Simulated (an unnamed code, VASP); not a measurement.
# Cross-check of LaBi between VASP and the unnamed code

Wanted: the spread between two codes on one cell, functional and k mesh. The cell is a member of a volume series, scaled by 1.06 from a relaxed one, so a pressure remains.

Main program and level: unnamed code; plane waves, with VASP 6.6.1 beside it; single point at LDA and band structure at LDA, spin-orbit coupling.

**1. The structure**

It takes space group Fm-3m (No. 225, cubic). The conventional cell has a = 6.631 Å, b = 6.631 Å, c = 6.631 Å, α = 90.00°, β = 90.00°, γ = 90.00°. Nearest to La lie 6 Bi at 3.32 Å. Nearest to Bi lie 6 La at 3.32 Å. Farther neighbours are not listed.

Structure file:

```
La Bi
1.0
     0.00000    3.31556    3.31556
     3.31556    0.00000    3.31556
     3.31556    3.31556    0.00000
La Bi
1 1
Direct
  0.50000 0.50000 0.50000
  0.00000 0.00000 0.00000
```

**2. VASP: single point, LDA, volume scaled by 1.06**

A single point gives forces, pressure and levels at one fixed geometry, so differences don't come from the geometry; what else differs is listed under the comparison.

Lines of VASP's logs that name or quote its potential files are left out.

INCAR reads:

```
SYSTEM = LaBi
PREC = Accurate
ENCUT = 400
EDIFF = 1E-06
NELM = 100
ISMEAR = 1
SIGMA = 0.2
LREAL = .FALSE.
ALGO = Normal
GGA = CA
NBANDS = 19
LASPH = .TRUE.
LORBIT = 11
LWAVE = .FALSE.
LCHARG = .FALSE.
KPAR = 2
ISIF = 2
```

POSCAR reads:

```
LaBi
1.0
    0.0000000000      3.3155639350      3.3155639350
    3.3155639350      0.0000000000      3.3155639350
    3.3155639350      3.3155639350      0.0000000000
La Bi
1 1
Direct
    0.5000000000      0.5000000000      0.5000000000
    0.0000000000      0.0000000000      0.0000000000
```

KPOINTS reads:

```
Automatic mesh
0
Gamma
7 7 7
0 0 0
```

PAW data sets: La and Bi_d (LDA family, release 64).

Started as:

```
$ mpirun -np 2 vasp_std
```

Numbers of over 12 decimals in the logs are rounded to 6 here.

The program printed:

```text
[banner, memory and clock lines left out]
running    2 mpi-ranks, on    1 nodes
 distrk:  each k-point on    1 cores,    2 groups
 distr:  one band on    1 cores,    1 groups

 POSCAR found type information on POSCAR LaBi
 POSCAR found :  2 types and       2 ions
 LDA part: xc-table for (Slater(with rela. corr.)+CA(PZ))
 , standard interpolation
 POSCAR, INCAR and KPOINTS ok, starting setup
 FFT: planning ... GRIDC
 FFT: planning ... GRID_SOFT
 FFT: planning ... GRID
 WAVECAR not read
 entering main loop
       N       E                     dE             d eps       ncg     rms          rms(c)
DAV:   1     0.259880578802E+03    0.25988E+03   -0.98574E+03   760   0.153E+03
DAV:   2     0.172186110859E+02   -0.24266E+03   -0.23601E+03   923   0.353E+02
DAV:   3    -0.984995654378E+01   -0.27069E+02   -0.26599E+02   953   0.157E+02
DAV:   4    -0.122296746752E+02   -0.23797E+01   -0.22532E+01  1456   0.359E+01
DAV:   5    -0.123436391424E+02   -0.11396E+00   -0.11394E+00  1138   0.557E+00    0.290E+00
DAV:   6    -0.122823835003E+02    0.61256E-01   -0.29289E-01  1498   0.301E+00    0.155E+00
DAV:   7    -0.122547810951E+02    0.27602E-01   -0.65534E-02  1189   0.251E+00    0.450E-01
DAV:   8    -0.122545523730E+02    0.22872E-03   -0.33311E-03  1304   0.492E-01    0.206E-01
DAV:   9    -0.122544363250E+02    0.11605E-03   -0.11415E-03  1168   0.279E-01    0.245E-02
DAV:  10    -0.122544346942E+02    0.16308E-05   -0.11458E-04  1368   0.949E-02    0.102E-02
DAV:  11    -0.122544373275E+02   -0.26333E-05   -0.14190E-05  1152   0.252E-02    0.336E-03
DAV:  12    -0.122544374755E+02   -0.14798E-06   -0.20348E-06   856   0.103E-02
   1 F= -.12254437E+02 E0= -.12254983E+02  d E =0.163581E-02
```

Parts of OUTCAR (step 2):

```text
ion  position               nearest neighbor table
   1  0.500  0.500  0.500-   2 3.32   2 3.32   2 3.32   2 3.32   2 3.32   2 3.32
   2  0.000  0.000  0.000-   1 3.32   1 3.32   1 3.32   1 3.32   1 3.32   1 3.32

  LATTYP: Found a face centered cubic cell.
 ALAT       =     6.6311278700

 Subroutine GETGRP returns: Found 48 space group operations
 (whereof 48 operations were pure point group operations)

The static configuration has the point symmetry O_h .

 Found     20 irreducible k-points:

   k-points           NKPTS =     20   k-points in BZ     NKDIM =     20   number of bands    NBANDS=     19

   dimension x,y,z NGX =    32 NGY =   32 NGZ =   32
   dimension x,y,z NGXF=    64 NGYF=   64 NGZF=   64

   ENCUT  =  400.0 eV  29.40 Ry    5.42 a.u.   7.65  7.65  7.65*2*pi/ulx,y,z

   NELECT =      26.0000    total number of electrons

 k-points in reciprocal lattice and weights: Automatic mesh
   0.00000000  0.00000000  0.00000000       0.003
   0.14285714  0.00000000  0.00000000       0.023
   0.28571429  0.00000000  0.00000000       0.023
   0.42857143  0.00000000  0.00000000       0.023
   0.14285714  0.14285714  0.00000000       0.017
   0.28571429  0.14285714  0.00000000       0.070
   0.42857143  0.14285714  0.00000000       0.070
  -0.42857143  0.14285714  0.00000000       0.070
  -0.28571429  0.14285714  0.00000000       0.070
[...]
-0.42857143  0.42857143  0.14285714       0.070
  -0.28571429  0.42857143  0.14285714       0.070

 average (electrostatic) potential at core
       1 -97.8383       2-103.2961

 E-fermi :   6.3649

 k-point     1 :       0.0000    0.0000    0.0000
  band No.  band energies     occupation
    ...
      6     -15.1295      2.00000
      7      -9.8928      2.00000
      8      -9.8928      2.00000
      9      -9.8928      2.00000
     10      -3.9770      2.00000
     11       6.6366     -0.06633
     12       6.6366     -0.06633
     13       6.6366     -0.06633
     14       7.6387     -0.00000
     15       7.6387     -0.00000
    ...

 k-point     2 :       0.1429    0.0000    0.0000
  band No.  band energies     occupation
    ...
      9      -9.8869      2.00000
     10      -3.8066      2.00000
     11       5.5743      2.00000
     12       6.0876      2.06452
     13       6.0876      2.06452
     14       7.6058     -0.00000
     15       7.8067     -0.00000
     16       7.8067     -0.00000
     17       8.1676     -0.00000
     18       8.2847     -0.00000
    ...

 k-point     3 :       0.2857    0.0000    0.0000
  band No.  band energies     occupation
    ...
      9      -9.8735      2.00000
     10      -3.4067      2.00000
     11       4.1767      2.00000
     12       5.3290      2.00000
     13       5.3290      2.00000
     14       7.6926     -0.00000
     15       8.0334     -0.00000
     16       8.0334     -0.00000
     17       8.2701     -0.00000
     18       8.2703     -0.00000
    ...

  Total       -1.3393214     -1.3393214     -1.3393214      0.0000000      0.0000000      0.0000000
  in kB      -29.4369745    -29.4369745    -29.4369745      0.0000000      0.0000000      0.0000000
  external PRESSURE =     -29.4369745 kB  Pullay stress =       0.0000000 kB

  energy-cutoff  :      400.00
  volume of cell :       72.90
      direct lattice vectors                 reciprocal lattice vectors
     0.000000000  3.315563935  3.315563935    -0.150803908  0.150803908  0.150803908
     3.315563935  0.000000000  3.315563935     0.150803908 -0.150803908  0.150803908
     3.315563935  3.315563935  0.000000000     0.150803908  0.150803908 -0.150803908

 POSITION                                       TOTAL-FORCE (eV/Angst)
 -----------------------------------------------------------------------------------
      3.31556      3.31556      3.31556         0.000000      0.000000      0.000000
      0.00000      0.00000      0.00000        -0.000000     -0.000000     -0.000000
 -----------------------------------------------------------------------------------
    total drift:                                0.000000     -0.000000     -0.000000

  FREE ENERGIE OF THE ION-ELECTRON SYSTEM (eV)
  ---------------------------------------------------
  free  energy   TOTEN  =       -12.2544374755 eV

  energy  without entropy=      -12.2560732889  energy(sigma->0) =      -12.25498275

 total charge
# of ion       s       p       d       f       tot
--------------------------------------------------
    1        2.028   5.633   0.675   0.135   8.472
    2        1.441   1.719   9.877   0.000  13.036
--------------------------------------------------
tot          3.469   7.352  10.551   0.135  21.508

[... 3 further parts left out ...]
```

The run ends at a pressure of -2.94 GPa.

**3. The unnamed code: single point, LDA, volume scaled by 1.06**

The unnamed code runs on its default PAW (the set named soft_2) files.

The same cell, functional (in two slightly different forms), mesh and smearing now go to the unnamed code, which takes its cutoff from its data sets.

input.yaml reads:

```yaml
crystal:
  lattice:
    - [0.0, 3.315563935, 3.315563935]
    - [3.315563935, 0.0, 3.315563935]
    - [3.315563935, 3.315563935, 0.0]
  atoms:
    - { symbol: La, position: [0.5, 0.5, 0.5] }
    - { symbol: Bi, position: [0.0, 0.0, 0.0] }
hamiltonian:
  xc: lda
  pseudopotentials: { kind: paw }
kpoints:
  mp_grid: { grid: [7, 7, 7] }
scf:
  occupations: { method: methfessel_paxton, width: 0.2 }
  n_extra_bands: 4
output:
  forces: true
  stress: true
  eigenvalues: true
  write_density: true
  write_potential: true
  elf: true
  volumetric_format: npy
```

Started as:

```
$ dft run input.yaml --threads 2 --pin off --max-ram 4608MiB --backend cpu --events-out ev --progress --plain --runs-dir out
```

The program printed:

```text
scf.n_extra_bands = 4 over 13 filled bands (N_el = 26.0): the run solves 17 bands
Engine: dft, aarch64-unknown-linux-gnu
Pseudopotentials: kind: paw
Pseudopotential: La, paw, valence charge 11, recommended cutoff 420 eV (normal), La.paw
Pseudopotential: Bi, paw, valence charge 15, recommended cutoff 420 eV (normal), Bi.paw
Functional definition: SPW92
  exchange = slater_x
  correlation = pw_c
Crystal: 2 atoms, lattice volume = 72.896 Å³
Basis set: ecut = 420 eV, 1411 PW (Γ)
Bands: 17, of which v1, the nominal top of the filled ones, is band 13 counted from 1 (12 counted from 0)
Symmetry: 48 space group operations
Space group: Fm-3m (ITA 225), of the structure as read, at distance tolerance 4.2e-5 Å
k-points: 20 of 343
Non-local potential: La, projectors of the file, l = 0: 3, l = 1: 2, l = 2: 2, l = 3: 3
Non-local potential: Bi, projectors of the file, l = 0: 2, l = 1: 2, l = 2: 2, l = 3: 2
PAW form: soft (Blöchl's): semilocal exchange-correlation on the pseudo side does not see the compensation charge
PAW frozen core: La, regenerated for the run's functional, and the local potential with it (the file was generated under x = pbe(κ = 0.804, μ = 0.219515), c = pbe(β = 0.066725))
PAW frozen core: Bi, regenerated for the run's functional, and the local potential with it (the file was generated under x = pbe(κ = 0.804, μ = 0.219515), c = pbe(β = 0.066725))
PAW one-centre angular grid: La, 590 points (default); XC on 64 Gauss nodes
PAW one-centre angular grid: Bi, 590 points (default); XC on 64 Gauss nodes
Initial density: superposition of atomic densities (neutral atoms: chi_scale 0, normalization atom), corrected by the library's trained network
Initial wavefunctions: pseudopotential atomic-orbital guess
Functional: x = slater, c = lda
SCF iter   1: F=—  HF=-18164.117741 eV  |F-HF|=—  |Δ(HF+E_count)|=         —  Δρ=3.41e-3  dr2=4.30e-3  ethr=1.77e-3  ⟨swp⟩=3.6  Hψ=1360  notcnv=0
preconditioner: auto → none  [insulator: Δε(μ)=0.326 eV  Ē_g=5.126 eV  σ=0.200 eV  W_gap=0.81  n_scr=14 (ndim 8)  ℏωp=12.3 eV  f_vac=0.000  D(μ)=0.31/eV (n_scr^D=0)  ε∞_Penn≈6.8]
SCF iter   2: F=—  HF=-18164.117299 eV  |F-HF|=—  |Δ(HF+E_count)|=   4.42e-4  S|Δr|=    0.00e0  Δρ=1.43e-3  dr2=6.42e-4  ethr=1.65e-5  ⟨swp⟩=2.0  Hψ=750  notcnv=0
SCF iter   3: F=—  HF=-18164.117402 eV  |F-HF|=—  |Δ(HF+E_count)|=   1.03e-4  S|Δr|=    0.00e0  Δρ=4.88e-4  dr2=2.80e-4  ethr=2.47e-6  ⟨swp⟩=2.1  Hψ=598  notcnv=0
SCF iter   4: F=—  HF=-18164.117335 eV  |F-HF|=—  |Δ(HF+E_count)|=   6.72e-5  S|Δr|=    0.00e0  Δρ=1.78e-4  dr2=1.11e-5  ethr=1.08e-6  ⟨swp⟩=3.0  Hψ=611  notcnv=0
SCF iter   5: F=—  HF=-18164.117319 eV  |F-HF|=—  |Δ(HF+E_count)|=   1.58e-5  S|Δr|=    0.00e0  Δρ=3.21e-5  dr2=5.88e-7  ethr=4.26e-8  ⟨swp⟩=2.7  Hψ=576  notcnv=0
SCF iter   6: F=-18164.117319 eV  HF=-18164.117319 eV  |F-HF|=1.07e-8  |Δ(HF+E_count)|=   8.09e-8  S|Δr|=    0.00e0  Δρ=4.43e-6  dr2=1.89e-8  ethr=3.85e-10  ⟨swp⟩=11.6  Hψ=2893  notcnv=0
SCF 1 converged in 6 iterations: F = -18164.117319 eV  dr2 = 1.89e-8
  greatest PAW one-centre occupation: 0.986 electrons in one spin orbital (limit 2), on the Bi atom at site 1 (counted from 0), in its partial waves of l = 2
SCF converged after 6 iterations
Stability not checked: this state was not tested for a lower state beside it, because cold or Methfessel-Paxton smearing, or corrected tetrahedra, fill the levels in a way that the test cannot read (fill_not_monotonic; see scf.lower_state_search)
Free energy (F): -18164.117319 eV
Harris-Foulkes:  -18164.117319 eV  (|F-HF|=1.07e-8)
Internal energy: -18164.118935 eV  (E = F + TS)
E sigma→0 (E₀):  -18164.117723 eV
Entropy (-TS):   0.001617 eV (0.808 meV/atom)
Fermi energy:    9.536338 eV
--- Per-component energies (eV) ---
  E_band       = -158.662716
  E_kinetic    = 495.772203
  E_local      = -1977.913881  (includes V_loc(G=0)·N_el)
  E_nonlocal   = 661.003747
  E_hartree    = 655.351223
  E_xc         = -287.832294
  E_vxc        = -290.929428  (∫ρ·V_xc dr)
  E_paw        = -15597.953625  (= ΣΔE_a)
  E_vpaw       = -357.299883  (= ΣTr[D̂ρ^β])
  E_aug_tail   = -0.000527  (compensation charges beyond the density's cutoff)
  E_ewald      = -2112.863613
  E_core_change = 0.317832  (= ΣΔE_core)
  E_smearing   = 0.001617  (= −TS)
  E_closure    = 0.000000  (closes the sum)
  Σ components = -18164.117319   (vs F -18164.117319, Δ=0.00e0)
--- Forces (eV/Å), atoms counted from 1 ---
  atom   1  La     0.00000000     0.00000000     0.00000000
  atom   2  Bi    -0.00000000     0.00000000     0.00000000
  max |Σ_I F_I| component: 1.64e-29 eV/Å
--- Stress (GPa, compression-positive) ---
       -2.913116      -0.000000      -0.000000
        0.000000      -2.913116      -0.000000
        0.000000      -0.000000      -2.913116
  P = ⅓ Tr σ = -2.9131 GPa (-29.131 kbar)
--- Band table (eV; the first three rows and the last of 20) ---
  k-point 0: bands = [... 9 lower, -0.8528, 9.8076, 9.8076, 9.8076, 10.8122, 10.8122, 10.8122, 11.1866]
  k-point 1: bands = [... 9 lower, -0.6834, 8.7373, 9.2577, 9.2577, 10.7801, 10.9814, 10.9814, 11.3475]
  k-point 2: bands = [... 9 lower, -0.2860, 7.3380, 8.4987, 8.4987, 10.8683, 11.2119, 11.2119, 11.4504]
  k-point 19: bands = [... 9 lower, -0.2081, 7.6449, 8.1276, 8.3454, 10.9239, 11.1754, 11.3492, 11.3748]
```

Run time: 1.4 s. Hardware: 2 threads of Arm Neoverse V1, shared host; peak memory 0.34 GiB.

In the SCF lines HF is the Harris–Foulkes energy and dr2 the Hartree energy of the density residual, in eV; the loop may stop once dr2 is under the threshold and the program's other checks hold. Hψ counts applications of the Hamiltonian.

The run ends at a pressure of -2.91 GPa.

**4. Comparison**

Known differences besides the potentials themselves: the two LDA forms differ slightly; the cutoff is 420 eV in the unnamed code and 400 eV in VASP; VASP's log shows a relativistic correction to its local exchange, the unnamed code's none. Total energies have different zeros and are not compared.

The two programs side by side:

```
      quantity  unnamed  VASP  difference
pressure (GPa)   -2.91  -2.94       +0.03
```

The unnamed code's pressure holds a Pulay correction of 0.01 GPa; VASP's holds none.

**5. The unnamed code: band structure, LDA, spin-orbit coupling**

A single point gives forces, pressure and levels at one fixed geometry, so differences don't come from the geometry; what else differs is listed under the comparison. The cell compared in this pair holds 68.77 Å³, against 72.90 Å³ for the pair before.

The cell is taken from a series of VASP runs on this material, whose earlier steps may have relaxed, scaled or displaced it; both programs get it as it stands.

input.yaml reads:

```yaml
crystal:
  lattice:
    - [0.0, 3.2517872099, 3.2517872099]
    - [3.2517872099, 0.0, 3.2517872099]
    - [3.2517872099, 3.2517872099, 0.0]
  atoms:
    - { symbol: La, position: [0.5, 0.5, 0.5] }
    - { symbol: Bi, position: [0.0, 0.0, 0.0] }
hamiltonian:
  xc: lda
  pseudopotentials: { kind: paw_fr }
magnetization:
  noncollinear: true
  spin_orbit: true
kpoints:
  mp_grid: { grid: [6, 6, 6] }
  band_path:
    path:
      - [0.0, 0.0, 0.0]
      - [0.16667, 0.0, 0.16667]
      - [0.33333, 0.0, 0.33333]
      - [0.5, 0.0, 0.5]
      - [0.5, 0.08333, 0.58333]
      - [0.5, 0.18333, 0.68333]
      - [0.5, 0.25, 0.75]
      - [0.45, 0.3, 0.75]
      - [0.40833, 0.34167, 0.75]
      - [0.35, 0.35, 0.7]
      - [0.225, 0.225, 0.45]
      - [0.075, 0.075, 0.15]
      - [0.03333, 0.03333, 0.03333]
      - [0.23333, 0.23333, 0.23333]
      - [0.4, 0.4, 0.4]
      - [0.51667, 0.46667, 0.51667]
      - [0.55833, 0.38333, 0.55833]
      - [0.60833, 0.28333, 0.60833]
      - [0.60833, 0.25, 0.64167]
      - [0.55833, 0.25, 0.69167]
      - [0.51667, 0.25, 0.73333]
      - [0.5, 0.3, 0.7]
      - [0.5, 0.38333, 0.61667]
      - [0.5, 0.48333, 0.51667]
      - [0.475, 0.475, 0.55]
      - [0.425, 0.425, 0.65]
      - [0.38333, 0.38333, 0.73333]
      - [0.59167, 0.18333, 0.59167]
      - [0.55, 0.1, 0.55]
      - [0.5, 0.0, 0.5]
    npoints: 1
scf:
  occupations: { method: methfessel_paxton, width: 0.2 }
  n_extra_bands: 14
output:
  forces: true
  stress: true
  eigenvalues: true
  write_density: true
  write_potential: true
  elf: true
  volumetric_format: npy
```

The program printed:

```text
[...]
non-collinear run that drives no moment, with spin-orbit: no starting moment large enough to seed its density (crystal.atoms[].spin), no starting occupations that ask for one, no magnetisation constraint and no magnetic field, so the semilocal B_xc is pinned to zero
Crystal: 2 atoms, lattice volume = 68.770 Å³
Basis set: ecut = 420 eV, 1363 PW (Γ)
[...]
k-point 1: bands = [... 22 lower, 9.8255, 9.8255, 10.2210, 10.2210, 11.5532, 11.5532, 11.7858, 11.7858, ... 10 higher]
  k-point 2: bands = [... 22 lower, 8.6840, 8.6840, 9.3300, 9.3300, 11.7562, 11.7562, 12.0764, 12.0764, ... 10 higher]
  k-point 15: bands = [... 22 lower, 9.0907, 9.0907, 9.3624, 9.3624, 11.4236, 11.4236, 12.0852, 12.0852, ... 10 higher]
[key lines of the parts left out:]
SCF converged after 8 iterations
Magnetization: |M| = 0.0000 μB,  M = (+0.0000, +0.0000, +0.0000) μB
Free energy (F): -18209.200720 eV
Fermi energy:    10.553875 eV
P = ⅓ Tr σ = -0.4637 GPa (-4.637 kbar)
```

Elapsed: 12 s, on 2 threads; peak memory 0.56 GiB.

[end of part 1 of 2]

[Lines on the potential files, build, host, timing and source positions are cut from VASP's logs without a mark.]

[Logs are printed without paths, hosts, clocks, repeated set-up lines and the standing remarks that a program may print on its own settings, such as how far it seeks lower states.]

[Hosts, paths, dates, database ids (printed as entryN), source tags and the programs' standing remarks are cut or masked in the printed files.]
